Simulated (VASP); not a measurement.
# YS (Fm-3m) in VASP: further runs

The runs below take YS through single point, relaxation of the atoms, with r2SCAN.

Program: VASP 6.6.1. These are calculated values, not measurements. Logs are shortened: lines on timing, memory, paths and dates and some standing lists are left out, and cuts for length are marked.

## 1. The cell of the first run

It takes space group Fm-3m (No. 225, cubic). The conventional cell has a = 5.487 Å, b = 5.487 Å, c = 5.487 Å, α = 90.00°, β = 90.00°, γ = 90.00°. Y (site symmetry m-3m) has 6 S at 2.74 Å within 3.6 Å. Within 3.6 Å of S (site symmetry m-3m) lie 6 Y at 2.74 Å.

## 2. Single point, r2SCAN

Input file POSCAR:

```
YS
1.0
    0.0000000000      2.7436500000      2.7436500000
    2.7436500000      0.0000000000      2.7436500000
    2.7436500000      2.7436500000      0.0000000000
Y S
1 1
Direct
    0.5000000000      0.5000000000      0.5000000000
    0.0000000000      0.0000000000      0.0000000000
```

Input file INCAR.step1:

```
  ALGO = Normal
  EDIFF = 1E-5
  ENCUT = 550
  GGA = PE
  GGA_COMPAT = F
  ISMEAR = -1
  LASPH = T
  LCHARG = F
  LREAL = F
  LWAVE = T
  NBANDS = 16
  NELM = 120
  PREC = Accurate
  SIGMA = 0.03
```

Input file INCAR.step2:

```
  ALGO = Normal
  EDIFF = 1E-6
  ENCUT = 550
  GGA_COMPAT = F
  ISIF = 2
  ISMEAR = -1
  ISTART = 1
  LASPH = T
  LCHARG = F
  LMIXTAU = T
  LREAL = F
  LWAVE = F
  METAGGA = R2SCAN
  NBANDS = 16
  NELM = 120
  PREC = Accurate
  SIGMA = 0.03
```

Input file KPOINTS:

```
k-points
0
Gamma
  9 9 9
```

Potentials or basis: VASP PAW PBE potentials, release 64 (Y_sv, S).

Launch:

```bash
$ cat potpaw_PBE.64/Y_sv/POTCAR potpaw_PBE.64/S/POTCAR > POTCAR
$ cp INCAR.step1 INCAR
$ mpirun -np 1 vasp_std > vasp.out
$ cp INCAR.step2 INCAR
$ mpirun -np 1 vasp_std > vasp.out
```

OUTCAR:

```text
EDIFF = 1E-6
   ENCUT = 550
   ISIF = 2
   ISMEAR = -1
   ISTART = 1
   LASPH = T
   LREAL = F
   METAGGA = R2SCAN
   NELM = 120
   PREC = Accurate

 ion  position               nearest neighbor table
   1  0.500  0.500  0.500-   2 2.74   2 2.74   2 2.74   2 2.74   2 2.74   2 2.74
   2  0.000  0.000  0.000-   1 2.74   1 2.74   1 2.74   1 2.74   1 2.74   1 2.74

  LATTYP: Found a face centered cubic cell.
 ALAT       =     5.4873000000

  Lattice vectors:

 A1 = (   0.0000000000,   2.7436500000,   2.7436500000)
 A2 = (   2.7436500000,   0.0000000000,   2.7436500000)
 A3 = (   2.7436500000,   2.7436500000,   0.0000000000)

Analysis of symmetry for initial positions (statically):
=====================================================================
 Subroutine PRICEL returns:
 Original cell was already a primitive cell.

 Routine SETGRP: Setting up the symmetry group for a
 face centered cubic supercell.

 Subroutine GETGRP returns: Found 48 space group operations
 (whereof 48 operations were pure point group operations)
 out of a pool of 48 trial point group operations.

The static configuration has the point symmetry O_h .

Analysis of symmetry for dynamics (positions and initial velocities):
=====================================================================
 Subroutine PRICEL returns:
 Original cell was already a primitive cell.

 Routine SETGRP: Setting up the symmetry group for a
 face centered cubic supercell.

 Subroutine GETGRP returns: Found 48 space group operations
 (whereof 48 operations were pure point group operations)
 out of a pool of 48 trial point group operations.

The dynamic configuration has the point symmetry O_h .

 Subroutine INISYM returns: Found 48 space group operations
 (whereof 48 operations are pure point group operations),
 and found     1 'primitive' translations

----------------------------------------------------------------------------------------

                                     Primitive cell

  volume of cell :      41.3063

  direct lattice vectors                    reciprocal lattice vectors
     0.000000000  2.743650000  2.743650000    -0.182238988  0.182238988  0.182238988
     2.743650000  0.000000000  2.743650000     0.182238988 -0.182238988  0.182238988
     2.743650000  2.743650000  0.000000000     0.182238988  0.182238988 -0.182238988

  length of vectors
     3.880107040  3.880107040  3.880107040     0.315647187  0.315647187  0.315647187

  position of ions in fractional coordinates (direct lattice)
     0.500000000  0.500000000  0.500000000
     0.000000000  0.000000000  0.000000000

  ion indices of the primitive-cell ions
   primitive index   ion index
                 1           1
                 2           2

----------------------------------------------------------------------------------------

 KPOINTS: k-points

Automatic generation of k-mesh.
 Grid dimensions read from file:
 generate k-points for:    9    9    9

 Generating k-lattice:

  Cartesian coordinates                     Fractional coordinates (reciprocal lattice)
    -0.020248776  0.020248776  0.020248776     0.111111111  0.000000000  0.000000000
     0.020248776 -0.020248776  0.020248776     0.000000000  0.111111111  0.000000000
     0.020248776  0.020248776 -0.020248776     0.000000000  0.000000000  0.111111111

  Length of vectors
     0.035071910  0.035071910  0.035071910

  Shift w.r.t. Gamma in fractional coordinates (k-lattice)
     0.000000000  0.000000000  0.000000000

 Subroutine IBZKPT returns following result:
 ===========================================

 Found     35 irreducible k-points:

 Following reciprocal coordinates:
            Coordinates               Weight
  0.000000  0.000000  0.000000      1.000000
  0.111111  0.000000  0.000000      8.000000
  0.222222  0.000000  0.000000      8.000000
  0.333333  0.000000  0.000000      8.000000
  0.444444  0.000000  0.000000      8.000000
  0.111111  0.111111  0.000000      6.000000
[... 16 lines left out ...]
 -0.333333  0.333333  0.000000     12.000000
  0.444444  0.444444  0.000000      6.000000
 [... further k-points ...]
   k-points           NKPTS =     35   k-points in BZ     NKDIM =     35   number of bands    NBANDS=     16
   number of dos      NEDOS =    301   number of ions     NIONS =      2
   total plane-waves  NPLWV =  27000
   dimension x,y,z NGX =    30 NGY =   30 NGZ =   30
   dimension x,y,z NGXF=    60 NGYF=   60 NGZF=   60
   ions per type =               1   1
   NGX,Y,Z   is equivalent  to a cutoff of  12.85, 12.85, 12.85 a.u.
   NGXF,Y,Z  is equivalent  to a cutoff of  25.71, 25.71, 25.71 a.u.
 SYSTEM =  unknown system
   PREC   = accura    normal or accurate (medium, high low for compatibility)
   ISTART =      1    job   : 0-new  1-cont  2-samecut
   ICHARG =      0    charge: 1-file 2-atom 10-const
   ISPIN  =      1    spin polarized calculation?
   LNONCOLLINEAR =      F non collinear calculations
   LSORBIT =      F    spin-orbit coupling
   LASPH  =      T    aspherical Exc in radial PAW
   ENCUT  =  550.0 eV  40.42 Ry    6.36 a.u.   7.42  7.42  7.42*2*pi/ulx,y,z
   NELM   =    120;   NELMIN=  2; NELMDL=  0     # of ELM steps
   EDIFF  = 0.1E-05   stopping-criterion for ELM
   LREAL  =      F    real-space projection
   EDIFFG = 0.1E-04   stopping-criterion for IOM
   NSW    =      0    number of steps for IOM
   IBRION =     -1    ionic relax: 0-MD 1-quasi-New 2-CG
   NFREE  =      0    steps in history (QN), initial steepest desc. (CG)
   ISIF   =      2    stress and relaxation
   ISYM   =      2    0-nonsym 1-usesym 2-fastsym
   POTIM  = 0.5000    time-step for ionic-motion
   TEBEG  =    0.0;   TEEND  =   0.0 temperature during run
   PSTRESS=    0.0 pullay stress
   NELECT =      17.0000    total number of electrons
   NUPDOWN=      -1.0000    fix difference up-down
   EMIN   =  10.00;   EMAX   =-10.00  energy-range for DOS
   EFERMI =   0.00;   METHOD = LEGACY
   ISMEAR =    -1;   SIGMA  =   0.03  broadening in eV -4-tet -1-fermi 0-gaus
   EFERMI_NEDOS =   21; number of points for ismear=-14 and -15
   IALGO  =     38    algorithm
   IMIX   =      4    mixing-type and parameters
     AMIX     =   0.40;   BMIX     =  1.00
     AMIX_MAG =   1.60;   BMIX_MAG =  1.00
  volume/ion in A,a.u.               =      20.65       139.37
  Fermi-wavevector in a.u.,A,eV,Ry     =   1.217734  2.301184 20.175754  1.482876
  Thomas-Fermi vector in A             =   2.353044
   LORBIT       =      0    0 simple, 1 ext, 2 COOP (PROOUT), +10 PAW based schemes
   METAGGA = R2SCAN    functional components
   LHFCALC =     F    Hartree Fock is set to
   AEXX    =    0.0000 exact exchange contribution
   IVDW    =     0    specifies the selected vdW correction
   LEPSILON=     F    determine dielectric tensor
   LRPA    =     F    only Hartree local field effects (RPA)
 non-spin polarized calculation
  energy-cutoff  :      550.00
  volume of cell :       41.31
 maximum number of plane-waves:      1243
 NGX is ok and might be reduce to    30
   NGX = 15   NGY = 15   NGZ = 15

 number of electron      16.9999999 magnetization

 Free energy of the ion-electron system (eV)
  ---------------------------------------------------
  ext. energy  EPLUGINS =         0.00000000
  ---------------------------------------------------
  free energy    TOTEN  =       -32.83710939 eV

  energy without entropy =      -32.83299105  energy(sigma->0) =      -32.83505022

 E-fermi :   7.1291     XC(G=0): -11.0660

 val. band max:        7.1184924730   @ k =   0.4444   0.2222   0.1111
 cond. band min:       7.1843153409   @ k =  -0.1111   0.1111   0.0000
 fundamental gap:      0.0658228679
 Fermi energy:         7.1290839492

 k-point     1 :       0.0000    0.0000    0.0000
  band No.  band energies     occupation
      1     -37.9824      2.00000
      2     -17.2618      2.00000
      3     -17.2618      2.00000
      4     -17.2618      2.00000
      5      -8.9651      2.00000
      6       3.1976      2.00000
[... 8 lines left out ...]
     15      14.3020      0.00000
     16      19.8444      0.00000

 k-point     2 :       0.1111    0.0000    0.0000
  band No.  band energies     occupation
      1     -37.9788      2.00000
      2     -17.3190      2.00000
      3     -17.2654      2.00000
      4     -17.2654      2.00000
      5      -8.8227      2.00000
      6       2.5669      2.00000
[... 8 lines left out ...]
     15      14.8681      0.00000
     16      18.8317      0.00000

 k-point     3 :       0.2222    0.0000    0.0000
  band No.  band energies     occupation
      1     -37.9697      2.00000
      2     -17.4586      2.00000
      3     -17.2746      2.00000
      4     -17.2746      2.00000
      5      -8.4515      2.00000
      6       1.3537      2.00000
[... 8 lines left out ...]
     15      15.6800      0.00000
     16      17.5276      0.00000

 k-point     4 :       0.3333    0.0000    0.0000
  band No.  band energies     occupation
      1     -37.9594      2.00000
      2     -17.6093      2.00000
      3     -17.2850      2.00000
      4     -17.2850      2.00000
      5      -8.0020      2.00000
      6       0.2528      2.00000
[... 8 lines left out ...]
     15      15.5283      0.00000
     16      15.5585      0.00000
[... 324 lines left out ...]
 k-point    22 :      -0.4444    0.3333    0.0000
  band No.  band energies     occupation
      1     -37.9435      2.00000
      2     -17.5576      2.00000
      3     -17.4527      2.00000
      4     -17.3574      2.00000
      5      -8.0979      2.00000
      6       0.9201      2.00000
[... 8 lines left out ...]
     15      14.4384      0.00000
     16      16.7279      0.00000

 k-point    23 :      -0.3333    0.3333    0.0000
  band No.  band energies     occupation
      1     -37.9444      2.00000
      2     -17.5488      2.00000
      3     -17.4891      2.00000
      4     -17.3329      2.00000
      5      -7.9515      2.00000
      6       0.5461      2.00000
[... 8 lines left out ...]
     15      14.6578      0.00000
     16      15.4689      0.00000

 k-point    24 :       0.4444    0.4444    0.0000
  band No.  band energies     occupation
      1     -37.9434      2.00000
      2     -17.5754      2.00000
      3     -17.3841      2.00000
      4     -17.3841      2.00000
      5      -8.3228      2.00000
      6       0.9619      2.00000
[... 8 lines left out ...]
     15      15.2370      0.00000
     16      17.6591      0.00000

 [... further k-points ...]
[... 5 lines left out ...]
  --------------------------------------------------------------------------------------
  -------------------------------------------------------------------------------------
  Total        0.5445480      0.5445480      0.5445480      0.0000000     -0.0000000     -0.0000000
  in kB       21.1217839     21.1217839     21.1217839      0.0000000     -0.0000000     -0.0000000
  external PRESSURE =      21.1217839 kB  Pullay stress =       0.0000000 kB

 VOLUME and BASIS-vectors are now :
 -----------------------------------------------------------------------------
  energy-cutoff  :      550.00
  volume of cell :       41.31
      direct lattice vectors                 reciprocal lattice vectors
     0.000000000  2.743650000  2.743650000    -0.182238988  0.182238988  0.182238988
     2.743650000  0.000000000  2.743650000     0.182238988 -0.182238988  0.182238988
     2.743650000  2.743650000  0.000000000     0.182238988  0.182238988 -0.182238988

 POSITION                                       TOTAL-FORCE (eV/Angst)
 -----------------------------------------------------------------------------------
      2.74365      2.74365      2.74365        -0.000000     -0.000000     -0.000000
      0.00000      0.00000      0.00000         0.000000      0.000000      0.000000
 -----------------------------------------------------------------------------------
    total drift:                                0.000000     -0.000000      0.000000

  FREE ENERGIE OF THE ION-ELECTRON SYSTEM (eV)
  ---------------------------------------------------
  free  energy   TOTEN  =       -32.8371093915 eV

  energy  without entropy=      -32.8329910510  energy(sigma->0) =      -32.83505022
```

Wall time 2.5 min (1 thread of Intel Xeon (Emerald Rapids), shared host); peak memory 0.2 GiB.

Results:

| Property | Result |
| --- | --- |
| Free energy | -32.8371 eV |
| Pressure | 2.1 GPa |
| Band gap on the k mesh | zero (an odd number of electrons rules out a gap without spin polarisation) |

Caveat: the PAW data sets were made with another functional, which shifts forces and pressure a little; an odd number of electrons without spin polarisation forces a metal; a magnetic or distorted state may lie lower.

[end of part 1 of 3]

The gap in the log of VASP goes by the Fermi energy; the results here count the filled bands.